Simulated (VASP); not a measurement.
# GaAs (F-43m) in VASP: single point with r2SCAN

Aim: the single point of GaAs with r2SCAN.

All numbers are computed with VASP 6.6.1; they aren't measurements. Logs are shortened: lines on timing, memory, paths and dates and some standing lists are left out, and cuts for length are marked.

**The experiment to reproduce.**

From “Evidence of valence band perturbations in GaAsN/GaAs(001): A combined variable-angle spectroscopic ellipsometry and modulated photoreflectance investigation”, 2008, arxiv:0805.2212, for a bulk crystal of GaAs at 300 K: band gap 1.418 ± 0.005 eV (direct).

How close the calculation comes is told below.

## Step 1: The cell of the first run

The structure is cubic, space group F-43m (No. 216). The conventional cell has a = 5.666 Å, b = 5.666 Å, c = 5.666 Å, α = 90.00°, β = 90.00°, γ = 90.00°. Within 3.2 Å of Ga (site symmetry -43m) lie 4 As at 2.45 Å. Within 3.2 Å of As (site symmetry -43m) lie 4 Ga at 2.45 Å.

## Step 2: Single point, r2SCAN

Input file POSCAR:

```
GaAs
1.0
    0.0000000000      2.8330831910      2.8330831910
    2.8330831910      0.0000000000      2.8330831910
    2.8330831910      2.8330831910      0.0000000000
Ga As
1 1
Direct
    0.0000000000      0.0000000000      0.0000000000
    0.2500000000      0.2500000000      0.2500000000
```

Input file INCAR.step1:

```
SYSTEM = GaAs
ALGO = Normal
EDIFF = 1E-5
ENCUT = 560
GGA = PE
GGA_COMPAT = .FALSE.
ISMEAR = 0
LASPH = .TRUE.
LCHARG = .FALSE.
LREAL = .FALSE.
LWAVE = .TRUE.
NBANDS = 21
NELM = 120
PREC = Accurate
SIGMA = 0.5
```

Input file INCAR.step2:

```
SYSTEM = GaAs
ALGO = Normal
EDIFF = 1E-6
ENCUT = 560
GGA_COMPAT = .FALSE.
ISIF = 2
ISMEAR = 0
ISTART = 1
LASPH = .TRUE.
LCHARG = .FALSE.
LMIXTAU = .TRUE.
LREAL = .FALSE.
LWAVE = .FALSE.
METAGGA = R2SCAN
NBANDS = 21
NELM = 120
PREC = Accurate
SIGMA = 0.5
```

Input file KPOINTS:

```
k-points
0
G
  6 6 6
  0 0 0
```

Potentials or basis: VASP PAW PBE potentials, release 64 (Ga_d, As_d).

On the command line:

```
$ cat potpaw_PBE.64/Ga_d/POTCAR potpaw_PBE.64/As_d/POTCAR > POTCAR
$ cp INCAR.step1 INCAR
$ mpirun -np 1 vasp_std > vasp.out
$ cp INCAR.step2 INCAR
$ mpirun -np 1 vasp_std > vasp.out
```

OUTCAR:

```text
SYSTEM = GaAs
   EDIFF = 1E-6
   ENCUT = 560
   ISIF = 2
   ISMEAR = 0
   ISTART = 1
   LASPH = .TRUE.
   LREAL = .FALSE.
   METAGGA = R2SCAN
   NELM = 120
   PREC = Accurate

 ion  position               nearest neighbor table
   1  0.000  0.000  0.000-   2 2.45   2 2.45   2 2.45   2 2.45
   2  0.250  0.250  0.250-   1 2.45   1 2.45   1 2.45   1 2.45

  LATTYP: Found a face centered cubic cell.
 ALAT       =     5.6661663820

  Lattice vectors:

 A1 = (   0.0000000000,   2.8330831910,   2.8330831910)
 A2 = (   2.8330831910,   0.0000000000,   2.8330831910)
 A3 = (   2.8330831910,   2.8330831910,   0.0000000000)

Analysis of symmetry for initial positions (statically):
=====================================================================
 Subroutine PRICEL returns:
 Original cell was already a primitive cell.

 Routine SETGRP: Setting up the symmetry group for a
 face centered cubic supercell.

 Subroutine GETGRP returns: Found 24 space group operations
 (whereof 24 operations were pure point group operations)
 out of a pool of 48 trial point group operations.

The static configuration has the point symmetry T_d .

Analysis of symmetry for dynamics (positions and initial velocities):
=====================================================================
 Subroutine PRICEL returns:
 Original cell was already a primitive cell.

 Routine SETGRP: Setting up the symmetry group for a
 face centered cubic supercell.

 Subroutine GETGRP returns: Found 24 space group operations
 (whereof 24 operations were pure point group operations)
 out of a pool of 48 trial point group operations.

The dynamic configuration has the point symmetry T_d .

 Subroutine INISYM returns: Found 24 space group operations
 (whereof 24 operations are pure point group operations),
 and found     1 'primitive' translations

----------------------------------------------------------------------------------------

                                     Primitive cell

  volume of cell :      45.4787

  direct lattice vectors                    reciprocal lattice vectors
     0.000000000  2.833083191  2.833083191    -0.176486169  0.176486169  0.176486169
     2.833083191  0.000000000  2.833083191     0.176486169 -0.176486169  0.176486169
     2.833083191  2.833083191  0.000000000     0.176486169  0.176486169 -0.176486169

  length of vectors
     4.006584672  4.006584672  4.006584672     0.305683012  0.305683012  0.305683012

  position of ions in fractional coordinates (direct lattice)
     0.000000000  0.000000000  0.000000000
     0.250000000  0.250000000  0.250000000

  ion indices of the primitive-cell ions
   primitive index   ion index
                 1           1
                 2           2

----------------------------------------------------------------------------------------

 KPOINTS: k-points

Automatic generation of k-mesh.
 Grid dimensions read from file:
 generate k-points for:    6    6    6

 Generating k-lattice:

  Cartesian coordinates                     Fractional coordinates (reciprocal lattice)
    -0.029414362  0.029414362  0.029414362     0.166666667  0.000000000  0.000000000
     0.029414362 -0.029414362  0.029414362     0.000000000  0.166666667  0.000000000
     0.029414362  0.029414362 -0.029414362     0.000000000  0.000000000  0.166666667

  Length of vectors
     0.050947169  0.050947169  0.050947169

  Shift w.r.t. Gamma in fractional coordinates (k-lattice)
     0.000000000  0.000000000  0.000000000

 Subroutine IBZKPT returns following result:
 ===========================================

 Found     16 irreducible k-points:

 Following reciprocal coordinates:
            Coordinates               Weight
  0.000000  0.000000  0.000000      1.000000
  0.166667  0.000000  0.000000      8.000000
  0.333333  0.000000  0.000000      8.000000
  0.500000  0.000000  0.000000      4.000000
  0.166667  0.166667  0.000000      6.000000
  0.333333  0.166667  0.000000     24.000000
[... 8 lines left out ...]
 -0.333333  0.333333  0.166667     24.000000
 -0.333333  0.500000  0.166667     12.000000
   k-points           NKPTS =     16   k-points in BZ     NKDIM =     16   number of bands    NBANDS=     21
   number of dos      NEDOS =    301   number of ions     NIONS =      2
   total plane-waves  NPLWV =  32768
   dimension x,y,z NGX =    32 NGY =   32 NGZ =   32
   dimension x,y,z NGXF=    64 NGYF=   64 NGZF=   64
   ions per type =               1   1
   NGX,Y,Z   is equivalent  to a cutoff of  13.28, 13.28, 13.28 a.u.
   NGXF,Y,Z  is equivalent  to a cutoff of  26.56, 26.56, 26.56 a.u.
 SYSTEM =  GaAs
   PREC   = accura    normal or accurate (medium, high low for compatibility)
   ISTART =      1    job   : 0-new  1-cont  2-samecut
   ICHARG =      0    charge: 1-file 2-atom 10-const
   ISPIN  =      1    spin polarized calculation?
   LNONCOLLINEAR =      F non collinear calculations
   LSORBIT =      F    spin-orbit coupling
   LASPH  =      T    aspherical Exc in radial PAW
   ENCUT  =  560.0 eV  41.16 Ry    6.42 a.u.   7.73  7.73  7.73*2*pi/ulx,y,z
   NELM   =    120;   NELMIN=  2; NELMDL=  0     # of ELM steps
   EDIFF  = 0.1E-05   stopping-criterion for ELM
   LREAL  =      F    real-space projection
   EDIFFG = 0.1E-04   stopping-criterion for IOM
   NSW    =      0    number of steps for IOM
   IBRION =     -1    ionic relax: 0-MD 1-quasi-New 2-CG
   NFREE  =      0    steps in history (QN), initial steepest desc. (CG)
   ISIF   =      2    stress and relaxation
   ISYM   =      2    0-nonsym 1-usesym 2-fastsym
   POTIM  = 0.5000    time-step for ionic-motion
   TEBEG  =    0.0;   TEEND  =   0.0 temperature during run
   PSTRESS=    0.0 pullay stress
   NELECT =      28.0000    total number of electrons
   NUPDOWN=      -1.0000    fix difference up-down
   EMIN   =  10.00;   EMAX   =-10.00  energy-range for DOS
   EFERMI =   0.00;   METHOD = LEGACY
   ISMEAR =     0;   SIGMA  =   0.50  broadening in eV -4-tet -1-fermi 0-gaus
   EFERMI_NEDOS =   21; number of points for ismear=-14 and -15
   IALGO  =     38    algorithm
   IMIX   =      4    mixing-type and parameters
     AMIX     =   0.40;   BMIX     =  1.00
     AMIX_MAG =   1.60;   BMIX_MAG =  1.00
  volume/ion in A,a.u.               =      22.74       153.45
  Fermi-wavevector in a.u.,A,eV,Ry     =   1.392702  2.631825 26.390115  1.939619
  Thomas-Fermi vector in A             =   2.516419
   LORBIT       =      0    0 simple, 1 ext, 2 COOP (PROOUT), +10 PAW based schemes
   METAGGA = R2SCAN    functional components
   LHFCALC =     F    Hartree Fock is set to
   AEXX    =    0.0000 exact exchange contribution
   IVDW    =     0    specifies the selected vdW correction
   LEPSILON=     F    determine dielectric tensor
   LRPA    =     F    only Hartree local field effects (RPA)
 non-spin polarized calculation
 Gauss-broadening in eV      SIGMA  =   0.50
  energy-cutoff  :      560.00
  volume of cell :       45.48
 maximum number of plane-waves:      1381
   NGX = 15   NGY = 15   NGZ = 15

 number of electron      28.0000011 magnetization

 Free energy of the ion-electron system (eV)
  ---------------------------------------------------
  ext. energy  EPLUGINS =         0.00000000
  ---------------------------------------------------
  free energy    TOTEN  =       -27.06603057 eV

  energy without entropy =      -27.06274493  energy(sigma->0) =      -27.06438775

 E-fermi :   3.3961     XC(G=0): -10.7574

 val. band max:        2.8329654578   @ k =   0.0000   0.0000   0.0000
 cond. band min:       3.7589598659   @ k =   0.0000   0.0000   0.0000
 fundamental gap:      0.9259944081
 Fermi energy:         3.3961012507

 k-point     1 :       0.0000    0.0000    0.0000
  band No.  band energies     occupation
      1     -33.0281      2.00000
      2     -33.0281      2.00000
      3     -33.0281      2.00000
      4     -33.0150      2.00000
      5     -33.0150      2.00000
      6     -12.4016      2.00000
[... 13 lines left out ...]
     20      13.5171      0.00000
     21      13.5171      0.00000

 k-point     2 :       0.1667    0.0000    0.0000
  band No.  band energies     occupation
      1     -33.0280      2.00000
      2     -33.0278      2.00000
      3     -33.0278      2.00000
      4     -33.0150      2.00000
      5     -33.0150      2.00000
      6     -12.4264      2.00000
[... 13 lines left out ...]
     20      12.4228      0.00000
     21      12.4228      0.00000

 k-point     3 :       0.3333    0.0000    0.0000
  band No.  band energies     occupation
      1     -33.0279      2.00000
      2     -33.0273      2.00000
      3     -33.0273      2.00000
      4     -33.0149      2.00000
      5     -33.0149      2.00000
      6     -12.4688      2.00000
[... 13 lines left out ...]
     20      13.0809      0.00000
     21      13.0809      0.00000

 k-point     4 :       0.5000    0.0000    0.0000
  band No.  band energies     occupation
      1     -33.0278      2.00000
      2     -33.0271      2.00000
      3     -33.0271      2.00000
      4     -33.0148      2.00000
      5     -33.0148      2.00000
      6     -12.4876      2.00000
[... 13 lines left out ...]
     20      15.4115      0.00000
     21      15.4115      0.00000

 k-point     5 :       0.1667    0.1667    0.0000
  band No.  band energies     occupation
      1     -33.0283      2.00000
      2     -33.0276      2.00000
      3     -33.0276      2.00000
      4     -33.0152      2.00000
      5     -33.0148      2.00000
      6     -12.4393      2.00000
[... 13 lines left out ...]
     20      13.1262      0.00000
     21      13.9916      0.00000
[... 190 lines left out ...]
     20      16.8788      0.00000
     21      16.9784      0.00000

 k-point    14 :       0.5000    0.3333    0.1667
  band No.  band energies     occupation
      1     -33.0282      2.00000
      2     -33.0270      2.00000
      3     -33.0266      2.00000
      4     -33.0152      2.00000
      5     -33.0145      2.00000
      6     -12.4942      2.00000
[... 13 lines left out ...]
     20      14.6100      0.00000
     21      16.6981      0.00000

 k-point    15 :      -0.3333    0.3333    0.1667
  band No.  band energies     occupation
      1     -33.0278      2.00000
      2     -33.0273      2.00000
      3     -33.0264      2.00000
      4     -33.0151      2.00000
      5     -33.0145      2.00000
      6     -12.5025      2.00000
[... 13 lines left out ...]
     20      15.7305      0.00000
     21      16.3180      0.00000

 k-point    16 :      -0.3333    0.5000    0.1667
  band No.  band energies     occupation
      1     -33.0284      2.00000
      2     -33.0268      2.00000
      3     -33.0261      2.00000
      4     -33.0153      2.00000
      5     -33.0143      2.00000
      6     -12.5116      2.00000
[... 13 lines left out ...]
     20      15.7697      0.00000
     21      16.9497      0.00000

------------------------ aborting loop because EDIFF is reached ----------------------------------------

  FORCE on cell =-STRESS in cart. coord.  units (eV):
  Direction    XX          YY          ZZ          XY          YZ          ZX
  --------------------------------------------------------------------------------------
  -------------------------------------------------------------------------------------
  Total        0.0414366      0.0414366      0.0414366      0.0000000      0.0000000      0.0000000
  in kB        1.4597777      1.4597777      1.4597777      0.0000000      0.0000000      0.0000000
  external PRESSURE =       1.4597777 kB  Pullay stress =       0.0000000 kB

 VOLUME and BASIS-vectors are now :
 -----------------------------------------------------------------------------
  energy-cutoff  :      560.00
  volume of cell :       45.48
      direct lattice vectors                 reciprocal lattice vectors
     0.000000000  2.833083191  2.833083191    -0.176486169  0.176486169  0.176486169
     2.833083191  0.000000000  2.833083191     0.176486169 -0.176486169  0.176486169
     2.833083191  2.833083191  0.000000000     0.176486169  0.176486169 -0.176486169

 POSITION                                       TOTAL-FORCE (eV/Angst)
 -----------------------------------------------------------------------------------
      0.00000      0.00000      0.00000        -0.000000      0.000000      0.000000
      1.41654      1.41654      1.41654         0.000000      0.000000     -0.000000
 -----------------------------------------------------------------------------------
    total drift:                               -0.000000     -0.000000     -0.000000

  FREE ENERGIE OF THE ION-ELECTRON SYSTEM (eV)
  ---------------------------------------------------
  free  energy   TOTEN  =       -27.0660305658 eV

  energy  without entropy=      -27.0627449349  energy(sigma->0) =      -27.06438775
```

Run time: 98 s. Hardware: 1 thread of AMD EPYC 7R43 (Zen 3), shared host; peak memory 0.15 GiB.

Results:

* Free energy: -27.0660 eV
* Pressure: 0.1 GPa
* Band gap on the k mesh: 0.93 eV

Levels at points of the mesh, in eV from the valence-band top:
| k point | band 12 | band 13 | band 14 | band 15 | band 16 | band 17 |
| --- | --- | --- | --- | --- | --- | --- |
| (0.00, 0.00, 0.00) | 0.00 | 0.00 | 0.00 | 0.93 | 4.04 | 4.04 |
| (0.50, 0.00, 0.00) | -6.78 | -1.18 | -1.18 | 1.33 | 4.99 | 4.99 |
| (0.50, 0.50, 0.00) | -6.96 | -2.75 | -2.75 | 1.76 | 1.95 | 10.80 |

Caveat: so wide a smearing shifts energies and pressures; the PAW data sets were made with another functional, which shifts forces and pressure a little.

## Step 3: Comparison with measurements

Step 2. A measured gap of GaAs is 1.418 eV (direct; 300 K; “Evidence of valence band perturbations in GaAsN/GaAs(001): A combined variable-angle spectroscopic ellipsometry and modulated photoreflectance investigation”, 2008, arxiv:0805.2212); the calculated 0.93 eV misses it by -0.49 eV. 3 values of this kind are on record (1.412 to 1.51 eV); this one was drawn at random among those near their median, those with a stated uncertainty first. Spin-orbit coupling on As, Ga is left out. The value is that of r2SCAN on a finite k mesh, which can miss the band edges, without temperature or zero-point motion.
